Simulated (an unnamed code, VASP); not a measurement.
**Pd29Rh3 (Pd0.92Rh0.08, fcc substitutional solid solution) in two plane-wave programs**

Aim: how closely do two programs agree when they are given the same cell, functional and k mesh? The cell is invented: As first built, before any earlier steps moved the atoms or strained the cell (in the runner's words): 2x2x2 conventional cells of the Pd type (32 atoms: 3 Rh, 29 Pd); Pd/Rh share their sites, the best of 600 random draws by like-pair counts in two shells; start lattice by linear mixing of the end members' cells; atoms moved at random by 0.02 A. It may not be a known or stable phase. Of the first pair: The structure shown is the start of the unnamed-code relaxation below; VASP solves that cell, so the two are compared at the walk's first step.

Program: the unnamed code. Level of theory: plane waves, with VASP 6.6.1 beside it; PBEsol. Results are calculated unless marked as measured.

## (1) The starting structure

The cell holds 32 atoms: 3 Rh and 29 Pd. Cell: a = 7.770 Å, b = 7.770 Å, c = 7.770 Å, α = 90.0°, β = 90.0°, γ = 90.0°. It derives from Pd (Pd type, space group 225), repeated 2×2×2. As first built, before any earlier steps moved the atoms or strained the cell (in the runner's words): 2x2x2 conventional cells of the Pd type (32 atoms: 3 Rh, 29 Pd); Pd/Rh share their sites, the best of 600 random draws by like-pair counts in two shells; start lattice by linear mixing of the end members' cells; atoms moved at random by 0.02 A.

## (2) the unnamed code: relaxation, PBEsol

The unnamed code runs on its default PAW (the set named soft_2) files.

The two programs are compared at the cell with which this relaxation starts, whose forces are those of its first step.

input.yaml

```yaml
crystal:
  lattice:
    - [7.77043, 0.0, 0.0]
    - [0.0, 7.77043, 0.0]
    - [0.0, 0.0, 7.77043]
  atoms:
    - { symbol: Rh, position: [0.0029, 0.49996, 0.99681] }
    - { symbol: Rh, position: [0.2504, 0.49816, 0.25082] }
    - { symbol: Rh, position: [0.75025, 0.24676, 0.00199] }
    - { symbol: Pd, position: [0.0016, 0.00243, 0.00027] }
    - { symbol: Pd, position: [0.9988, 0.25298, 0.25015] }
    - { symbol: Pd, position: [0.25201, 0.99986, 0.24726] }
    - { symbol: Pd, position: [0.24896, 0.24665, 0.99764] }
    - { symbol: Pd, position: [0.99889, 0.99841, 0.50581] }
    - { symbol: Pd, position: [0.99762, 0.24897, 0.75104] }
    - { symbol: Pd, position: [0.25526, 0.00017, 0.75149] }
    - { symbol: Pd, position: [0.24941, 0.24766, 0.49837] }
    - { symbol: Pd, position: [0.00233, 0.74972, 0.25008] }
    - { symbol: Pd, position: [0.24992, 0.75323, 0.00408] }
    - { symbol: Pd, position: [0.00012, 0.49873, 0.49901] }
    - { symbol: Pd, position: [0.99625, 0.74926, 0.75152] }
    - { symbol: Pd, position: [0.25144, 0.49852, 0.74996] }
    - { symbol: Pd, position: [0.24897, 0.7501, 0.50257] }
    - { symbol: Pd, position: [0.50068, 0.99811, 0.99898] }
    - { symbol: Pd, position: [0.49824, 0.2503, 0.24915] }
    - { symbol: Pd, position: [0.74659, 0.99848, 0.25178] }
    - { symbol: Pd, position: [0.49712, 0.99739, 0.50072] }
    - { symbol: Pd, position: [0.5052, 0.25078, 0.74785] }
    - { symbol: Pd, position: [0.74917, 0.00122, 0.7538] }
    - { symbol: Pd, position: [0.75387, 0.24738, 0.49872] }
    - { symbol: Pd, position: [0.49939, 0.50001, 0.00159] }
    - { symbol: Pd, position: [0.50087, 0.74971, 0.25384] }
    - { symbol: Pd, position: [0.75021, 0.49628, 0.25003] }
    - { symbol: Pd, position: [0.74881, 0.74952, 0.00473] }
    - { symbol: Pd, position: [0.50128, 0.49668, 0.50038] }
    - { symbol: Pd, position: [0.50119, 0.7489, 0.75222] }
    - { symbol: Pd, position: [0.74877, 0.50176, 0.74853] }
    - { symbol: Pd, position: [0.74794, 0.75218, 0.49621] }
kpoints:
  mp_grid: { grid: [3, 3, 3] }
hamiltonian:
  xc: pbesol
scf:
  occupations: { method: methfessel_paxton, width: 0.15 }
output:
  forces: true
  stress: true
relax:
  f_tol: 0.02
  max_steps: 45
  cell: { stress_tol: 0.1 }
```

Command:

```bash
$ dft run input.yaml --threads 4 --pin off --max-ram 15360MiB --backend cpu --events-out ev --progress --plain --runs-dir out
```

Numbers of over 12 decimals in the logs are rounded to 6 here.

The log of the run:

```text
The last accepted step is kept in <dir> (removed where the run ends without a failure and the disk answers)
Engine: dft, aarch64-unknown-linux-gnu
Pseudopotentials: kind: paw
Pseudopotential: Rh, paw, valence charge 17, recommended cutoff 420 eV (normal), Rh.paw
Pseudopotential: Pd, paw, valence charge 18, recommended cutoff 420 eV (normal), Pd.paw
Functional definition: PBEsol
  exchange = pbesol_x
  correlation = pbesol_c
Crystal: 32 atoms, lattice volume = 469.175 Å³
Basis set: ecut = 420 eV, 9093 PW (Γ), exchange–correlation on 108×108×108 points (8 copies of the dense FFT grid, shifted against one another)
Bands: 344, of which v1, the nominal top of the filled ones, is band 287 counted from 1 (286 counted from 0)
Symmetry: 1 space group operations
Space group: P1 (ITA 1), of the structure as read, at distance tolerance 7.8e-5 Å
k-points: 14 of 27 (time reversal used)
Non-local potential: Rh, projectors of the file, l = 0: 3, l = 1: 2, l = 2: 2, l = 3: 1
Non-local potential: Pd, projectors of the file, l = 0: 2, l = 1: 2, l = 2: 2, l = 3: 1
PAW form: soft (Blöchl's): semilocal exchange-correlation on the pseudo side does not see the compensation charge
PAW frozen core: Rh, regenerated for the run's functional, and the local potential with it (the file was generated under x = pbe(κ = 0.804, μ = 0.219515), c = pbe(β = 0.066725))
PAW frozen core: Pd, regenerated for the run's functional, and the local potential with it (the file was generated under x = pbe(κ = 0.804, μ = 0.219515), c = pbe(β = 0.066725))
PAW one-centre angular grid: Rh, 590 points (default); XC on 64 Gauss nodes
PAW one-centre angular grid: Pd, 590 points (default); XC on 64 Gauss nodes
Initial density: superposition of atomic densities (neutral atoms: chi_scale 0, normalization atom), corrected by the library's trained network
Initial wavefunctions: pseudopotential atomic-orbital guess
Functional: x = pbesol(κ = 0.804, μ = 0.123457), c = pbesol(β = 0.046)
SCF iter   1: F=—  HF=-219308.258805 eV  |F-HF|=—  |Δ(HF+E_count)|=         —  Δρ=1.41e-2  dr2=1.45e0  ethr=1.77e-3  ⟨swp⟩=5.0  Hψ=16448  notcnv=0  defer=231
preconditioner: auto → Kerker (q_TF=auto, 2.821 Å⁻¹)  [metal: Δε(μ)=0.001 eV  Ē_g=8.292 eV  σ=0.150 eV  W_gap=0.00  n_scr=178 (ndim 8)  ℏωp=30.5 eV  f_vac=0.000  D(μ)=84.02/eV (n_scr^D=1418)]
SCF iter   2: F=—  HF=-219308.127273 eV  |F-HF|=—  |Δ(HF+E_count)|=   1.32e-1  S|Δr|=    0.00e0  Δρ=5.94e-3  dr2=3.46e-1  ethr=2.53e-4  ⟨swp⟩=1.0  Hψ=5544  notcnv=0  defer=258
SCF iter   3: F=—  HF=-219308.095296 eV  |F-HF|=—  |Δ(HF+E_count)|=   3.20e-2  S|Δr|=    0.00e0  Δρ=1.01e-3  dr2=1.97e-2  ethr=6.03e-5  ⟨swp⟩=1.5  Hψ=4466  notcnv=0  defer=258
SCF iter   4: F=—  HF=-219308.093526 eV  |F-HF|=—  |Δ(HF+E_count)|=   1.77e-3  S|Δr|=    0.00e0  Δρ=3.01e-4  dr2=2.82e-3  ethr=3.44e-6  ⟨swp⟩=1.2  Hψ=4291  notcnv=0  defer=258
SCF iter   5: F=—  HF=-219308.093321 eV  |F-HF|=—  |Δ(HF+E_count)|=   2.05e-4  S|Δr|=    0.00e0  Δρ=1.11e-4  dr2=2.28e-4  ethr=4.93e-7  ⟨swp⟩=1.2  Hψ=4314  notcnv=0  defer=258
SCF iter   6: F=—  HF=-219308.093309 eV  |F-HF|=—  |Δ(HF+E_count)|=   1.20e-5  S|Δr|=    0.00e0  Δρ=4.10e-5  dr2=8.82e-6  ethr=3.99e-8  ⟨swp⟩=2.1  Hψ=5612  notcnv=0  defer=258
SCF iter   7: F=—  HF=-219308.094555 eV  |F-HF|=—  |Δ(HF+E_count)|=   1.25e-3  S|Δr|=    0.00e0  Δρ=1.82e-5  dr2=1.73e-6  ethr=1.54e-9  ⟨swp⟩=2.3  Hψ=7473  notcnv=0  defer=258
SCF iter   8: F=—  HF=-219308.094555 eV  |F-HF|=—  |Δ(HF+E_count)|=   1.49e-7  S|Δr|=    0.00e0  Δρ=4.87e-6  dr2=1.81e-7  ethr=3.02e-10  ⟨swp⟩=1.5  Hψ=5094  notcnv=0  defer=258
SCF iter   9: F=-219308.094555 eV  HF=-219308.094555 eV  |F-HF|=4.83e-9  |Δ(HF+E_count)|=   1.14e-8  S|Δr|=    0.00e0  Δρ=1.28e-6  dr2=7.30e-9  ethr=1.75e-11  ⟨swp⟩=3.0  Hψ=12092  notcnv=0
SCF 1 converged in 9 iterations: F = -219308.094555 eV  dr2 = 7.30e-9
  greatest PAW one-centre occupation: 1.000 electrons in one spin orbital (limit 2), on the Rh atom at site 0 (counted from 0), in its partial waves of l = 0
relax step   1: F+E_penalty+E_count = -219308.09455471 eV  Δ(F+E_penalty+E_count) = +0.000e0 eV  max|allowed force component| = 5.547e-1 eV/Å  Δτ_max = 0.0000 Å  P = -3.023 GPa  Ω = 469.175 Å³  (9 SCF iters, dr2 threshold 1.00e-7 eV, accepted)
[...]
relax step   3: F+E_penalty+E_count = -219308.35389659 eV  Δ(F+E_penalty+E_count) = -1.191e-1 eV  max|allowed force component| = 6.098e-2 eV/Å  Δτ_max = 0.0160 Å  P = -0.228 GPa  Ω = 462.647 Å³  energy of the carried Pulay correction = +1.951e-3 eV  (6 SCF iters, dr2 threshold 3.20e-6 eV, accepted)
[...]
relax step   4: F+E_penalty+E_count = -219308.35627826 eV  Δ(F+E_penalty+E_count) = -2.382e-3 eV  max|allowed force component| = 3.384e-3 eV/Å  Δτ_max = 0.0090 Å  P = +0.002 GPa  Ω = 462.159 Å³  energy of the carried Pulay correction = +2.098e-3 eV  (6 SCF iters, dr2 threshold 2.32e-7 eV, accepted)
[...]
relax step   5: F+E_penalty+E_count = -219308.35394409 eV  Δ(F+E_penalty+E_count) = +2.334e-3 eV  max|allowed force component| = 3.395e-3 eV/Å  Δτ_max = 0.0000 Å  P = +0.010 GPa  Ω = 462.159 Å³  stress off target by 1.69e-2 GPa  SCF on the basis re-selected at this cell (its energy is not comparable with the rows above)  (4 SCF iters)
basis re-selected at this cell: Δ(F+E_penalty+E_count) = +2.334e-3 eV, ΔP = +0.008 GPa vs the last step (what re-selecting the basis moved, of the pressure what is left beyond the Pulay correction that the steps carried, after the strain that the cell walked since its last selection, with what the two solves' SCF thresholds leave and, on support functions, any second-order correction that the steps lacked; it is no m [...]
SCF converged after 4 iterations
Stability not checked: this state was not tested for a lower state beside it, because cold or Methfessel-Paxton smearing, or corrected tetrahedra, fill the levels in a way that the test cannot read (fill_not_monotonic; see scf.lower_state_search)
Free energy (F): -219308.353944 eV
Harris-Foulkes:  -219308.353944 eV  (|F-HF|=8.15e-10)
Internal energy: -219308.214914 eV  (E = F + TS)
E sigma→0 (E₀):  -219308.319187 eV
Entropy (-TS):   -0.139030 eV (-4.345 meV/atom)
Fermi energy:    20.299185 eV
--- Per-component energies (eV) ---
  E_band       = -4109.378760
  E_kinetic    = 16613.820102
  E_local      = -54738.503399  (includes V_loc(G=0)·N_el)
  E_nonlocal   = 7424.077765
  E_hartree    = 21962.178255
  E_xc         = -5529.656488
  E_vxc        = -6964.664695  (∫ρ·V_xc dr)
  E_paw        = -117428.230373  (= ΣΔE_a)
  E_vpaw       = -10368.474296  (= ΣTr[D̂ρ^β])
  E_aug_tail   = 0.009069  (compensation charges beyond the density's cutoff)
  E_ewald      = -87621.511644
  E_core_change = 9.601798  (= ΣΔE_core)
  E_smearing   = -0.139030  (= −TS)
  E_closure    = 0.000000  (closes the sum)
  Σ components = -219308.353944   (vs F -219308.353944, Δ=0.00e0)
--- Forces (eV/Å), atoms counted from 1 ---
  atom   1  Rh    -0.00009706    -0.00265888     0.00285237
  atom   2  Rh    -0.00241296    -0.00237378     0.00283807
  atom   3  Rh     0.00268187    -0.00235564     0.00339550
  atom   4  Pd    -0.00008400     0.00062023     0.00113130
  atom   5  Pd    -0.00123720     0.00175864    -0.00004448
  atom   6  Pd    -0.00042993     0.00086766    -0.00078410
  atom   7  Pd    -0.00157700     0.00062624    -0.00092875
  atom   8  Pd     0.00009860    -0.00060243     0.00098414
  atom   9  Pd     0.00049284    -0.00217630    -0.00006866
  atom  10  Pd    -0.00030119     0.00044026     0.00054751
  atom  11  Pd     0.00147777     0.00064446    -0.00105933
  atom  12  Pd    -0.00137569    -0.00057856     0.00209475
  atom  13  Pd     0.00203148     0.00170165    -0.00129602
  atom  14  Pd     0.00034690    -0.00095982    -0.00095016
  atom  15  Pd     0.00036313    -0.00062934     0.00034433
  atom  16  Pd    -0.00158536     0.00082686    -0.00067036
  atom  17  Pd     0.00013339     0.00018176    -0.00210363
  atom  18  Pd    -0.00005505    -0.00050014     0.00078492
  atom  19  Pd     0.00094927    -0.00069232    -0.00030298
  atom  20  Pd    -0.00177732    -0.00144168     0.00041592
  atom  21  Pd     0.00056287    -0.00009094    -0.00020868
  atom  22  Pd     0.00037550    -0.00014641    -0.00046366
  atom  23  Pd     0.00114425     0.00230614    -0.00089334
  atom  24  Pd    -0.00006575     0.00114696    -0.00079380
  atom  25  Pd    -0.00016913     0.00079553    -0.00035791
  atom  26  Pd     0.00058836     0.00127262    -0.00056346
  atom  27  Pd     0.00226343     0.00090567    -0.00182431
  atom  28  Pd     0.00068142    -0.00050770    -0.00061085
  atom  29  Pd    -0.00041974    -0.00104349     0.00223207
  atom  30  Pd     0.00011641     0.00086410    -0.00074607
  atom  31  Pd    -0.00173290     0.00143364    -0.00244468
  atom  32  Pd    -0.00098713     0.00036642    -0.00050006
  max |Σ_I F_I| component: 5.59e-6 eV/Å
--- Stress (GPa, compression-positive) ---
        0.015124      -0.003862      -0.001739
       -0.003862       0.007958      -0.002310
       -0.001739      -0.002310       0.006900
  P = ⅓ Tr σ = 0.0100 GPa (0.100 kbar)
--- Relaxed structure (4 steps of the walk, 4 accepted, 1 SCFs on fresh bases) ---
  F+E_penalty+E_count = -219308.35394409 eV   max|allowed force component| = 3.395e-3 eV/Å   (the final SCF, on the basis selected at the relaxed cell)
  cell:  # Å, volume = 462.1590 Å³
    - [7.739805, -0.000749366, -0.000864465]
    - [-0.000749366, 7.727246, -0.00127798]
    - [-0.000864465, -0.00127798, 7.727459]
  atoms:
    - { symbol: Rh, position: [0.000137672, 0.496294, 1.003636] }
    - { symbol: Rh, position: [0.246853, 0.499321, 0.246877] }
    - { symbol: Rh, position: [0.753412, 0.253045, 0.000590142] }
    - { symbol: Pd, position: [-0.000664957, 0.000543873, 0.000681626] }
    - { symbol: Pd, position: [1.000165, 0.251249, 0.248652] }
    - { symbol: Pd, position: [0.250221, 0.999462, 0.250018] }
    - { symbol: Pd, position: [0.249269, 0.251237, 1.001786] }
    - { symbol: Pd, position: [1.000135, 0.999381, 0.500546] }
    - { symbol: Pd, position: [0.999147, 0.251137, 0.752951] }
    - { symbol: Pd, position: [0.250186, -0.000630078, 0.750900] }
    - { symbol: Pd, position: [0.250002, 0.251151, 0.498832] }
    - { symbol: Pd, position: [0.00114074, 0.746991, 0.248787] }
    - { symbol: Pd, position: [0.248645, 0.746571, 0.00158275] }
    - { symbol: Pd, position: [0.000944317, 0.499229, 0.499391] }
    - { symbol: Pd, position: [1.000130, 0.747437, 0.752496] }
    - { symbol: Pd, position: [0.249026, 0.499054, 0.752274] }
    - { symbol: Pd, position: [0.249853, 0.747242, 0.498815] }
    - { symbol: Pd, position: [0.501735, 1.000994, 1.000685] }
    - { symbol: Pd, position: [0.500116, 0.251152, 0.248794] }
    - { symbol: Pd, position: [0.750274, 1.001152, 0.248759] }
    - { symbol: Pd, position: [0.500135, 0.999595, 0.500327] }
    - { symbol: Pd, position: [0.501686, 0.249970, 0.752219] }
    - { symbol: Pd, position: [0.750393, 0.0011118, 0.752688] }
    - { symbol: Pd, position: [0.750071, 0.249902, 0.500463] }
    - { symbol: Pd, position: [0.500147, 0.498447, 0.00148482] }
    - { symbol: Pd, position: [0.498583, 0.747695, 0.249974] }
    - { symbol: Pd, position: [0.751018, 0.498122, 0.248702] }
    - { symbol: Pd, position: [0.751264, 0.747669, 0.000889761] }
    - { symbol: Pd, position: [0.498546, 0.499251, 0.498909] }
    - { symbol: Pd, position: [0.500143, 0.749131, 0.750782] }
    - { symbol: Pd, position: [0.751630, 0.498342, 0.753366] }
    - { symbol: Pd, position: [0.750117, 0.749020, 0.500542] }
```

The job ended after 8 min (4 threads of Arm Neoverse V1, shared host; peak memory 3.9 GiB).

## (3) VASP: single point, PBEsol, start cell, pair 1

The same cell, functional, mesh and smearing now go to VASP, with its own data sets.

Lines of VASP's logs that name or quote its potential files are left out.

INCAR

```
SYSTEM = Pd29Rh3
PREC = Accurate
ENCUT = 400
EDIFF = 1E-06
NELM = 120
ISMEAR = 1
SIGMA = 0.15
LREAL = Auto
ALGO = Normal
GGA = PS
NBANDS = 196
LASPH = .TRUE.
LORBIT = 11
LWAVE = .FALSE.
LCHARG = .FALSE.
ISIF = 2
GGA_COMPAT = .FALSE.
KPAR = 4
```

POSCAR

```
Pd29Rh3
1.0
    7.7704300000      0.0000000000      0.0000000000
    0.0000000000      7.7704300000      0.0000000000
    0.0000000000      0.0000000000      7.7704300000
Rh Pd
3 29
Direct
    0.0028955927      0.4999594617      0.9968045526
    0.2503979831      0.4981577596      0.2508226700
    0.7502544904      0.2467559710      0.0019947416
    0.0015957933      0.0024322978      0.0002702553
    0.9987992942      0.2529847126      0.2501534664
    0.2520066457      0.9998545769      0.2472578738
    0.2489566214      0.2466530166      0.9976410572
    0.9988893794      0.9984132152      0.5058149935
    0.9976153186      0.2489694907      0.7510395178
    0.2552625788      0.0001673009      0.7514899433
    0.2494070470      0.2476568221      0.4983636684
    0.0023293434      0.7497139798      0.2500762506
    0.2499218190      0.7532272989      0.0040795683
    0.0001158237      0.4987240088      0.4990071335
    0.9962511727      0.7492635543      0.7515156819
    0.2514403965      0.4985181000      0.7499584965
    0.2489694907      0.7501000588      0.5025719297
    0.5006801425      0.9981043520      0.9989794645
    0.4982349754      0.2502950287      0.2491496610
    0.7465867397      0.9984775617      0.2517749983
    0.4971153463      0.9973836712      0.5007187504
    0.5051972671      0.2507840621      0.7478479312
    0.7491734692      0.0012225836      0.7538064174
    0.7538707639      0.2473736975      0.4987240088
    0.4993932125      0.5000109389      0.0015957933
    0.5008731821      0.7497139798      0.2538340864
    0.7502158825      0.4962788417      0.2500247734
    0.7488131287      0.7495209403      0.0047359026
    0.5012849997      0.4966777900      0.5003841486
    0.5011949146      0.7489032139      0.7522234934
    0.7487745208      0.5017611638      0.7485300041
    0.7479380163      0.7521848855      0.4962144952
```

KPOINTS

```
Automatic mesh
0
Gamma
3 3 3
0 0 0
```

Potentials, in the order of the species: Rh_pv and Pd (PBE family, release 64).

Command:

```bash
$ mpirun -np 4 vasp_std
```

The log of the run:

```text
[banner, memory and clock lines left out]
running    4 mpi-ranks, on    1 nodes
[...]
|                                                                             |
|               ----> ADVICE to this user running VASP <----                  |
|                                                                             |
|     You enforced a specific xc type in the INCAR file but a different       |
|     [... a line on the potential file left out ...]
|     I HOPE YOU KNOW WHAT YOU ARE DOING!                                     |
|                                                                             |

 LDA part: xc-table for (Slater+PW92), standard interpolation
 POSCAR, INCAR and KPOINTS ok, starting setup
[...]
entering main loop
       N       E                     dE             d eps       ncg     rms          rms(c)
DAV:   1     0.236372709439E+04    0.23637E+04   -0.14941E+05  5896   0.140E+03
DAV:   2    -0.836322686629E+02   -0.24474E+04   -0.23410E+04  5768   0.378E+02
DAV:   3    -0.205541934491E+03   -0.12191E+03   -0.10871E+03  6272   0.800E+01
DAV:   4    -0.209667417523E+03   -0.41255E+01   -0.40564E+01  5860   0.136E+01
[...]
DAV:  23    -0.196365103797E+03    0.34510E-05   -0.28500E-05  5712   0.263E-02    0.240E-02
DAV:  24    -0.196365100148E+03    0.36495E-05   -0.15165E-05  5768   0.195E-02    0.141E-02
DAV:  25    -0.196365099565E+03    0.58235E-06   -0.25433E-06  3052   0.752E-03
   1 F= -.19636510E+03 E0= -.19631942E+03  d E =-.137050E+00
```

From OUTCAR (step 3):

```text
  Total      -10.8449371    -11.2142934    -11.2481495      0.1166985     -0.0370437      0.0378835
  in kB      -37.0341569    -38.2954644    -38.4110787      0.3985114     -0.1264998      0.1293675
  external PRESSURE =     -37.9135666 kB  Pullay stress =       0.0000000 kB

 POSITION                                       TOTAL-FORCE (eV/Angst)
 -----------------------------------------------------------------------------------
      0.02250      3.88490      7.74560        -0.146733     -0.213315      0.392814
      1.94570      3.87090      1.94900        -0.226132      0.125376     -0.276343
      5.82980      1.91740      0.01550         0.195664      0.433556     -0.071964
      0.01240      0.01890      0.00210        -0.296195     -0.099703      0.071677
      7.76110      1.96580      1.94380         0.163641     -0.096523     -0.320376
      1.95820      7.76930      1.92130        -0.201387      0.054249      0.316331
      1.93450      1.91660      7.75210         0.050080      0.514171      0.191699
      7.76180      7.75810      3.93040         0.148151      0.008506     -0.305658
      7.75190      1.93460      5.83590         0.016302      0.259688      0.195064
      1.98350      0.00130      5.83940        -0.297084     -0.066231     -0.093972
      1.93800      1.92440      3.87250        -0.005633      0.152732      0.001372
      0.01810      5.82560      1.94320         0.020178     -0.238334     -0.079869
      1.94200      5.85290      0.03170        -0.091854     -0.548444     -0.153247
      0.00090      3.87530      3.87750         0.140346      0.148206      0.027203
[...]
-----------------------------------------------------------------------------------
    total drift:                                0.000283      0.001878     -0.000586

  FREE ENERGIE OF THE ION-ELECTRON SYSTEM (eV)
  ---------------------------------------------------
  free  energy   TOTEN  =      -196.3650995652 eV

  energy  without entropy=     -196.2280492752  energy(sigma->0) =     -196.31941614

[... 3 further parts left out ...]
[key lines of the parts left out:]
E-fermi :   9.8167
```

The run ends at a pressure of -3.79 GPa, with forces up to 0.58 eV/Å.

(Part 1 of 2 ends here.)

[Lines on the potential files, build, host, timing and source positions are cut from VASP's logs without a mark.]

[Logs are printed without paths, hosts, clocks, repeated set-up lines and the standing remarks that a program may print on its own settings, such as how far it seeks lower states.]

[Hosts, paths, dates, database ids (printed as entryN), source tags and the programs' standing remarks are cut or masked in the printed files.]

[VASP runs that did not converge can be left out without a line of their own.]
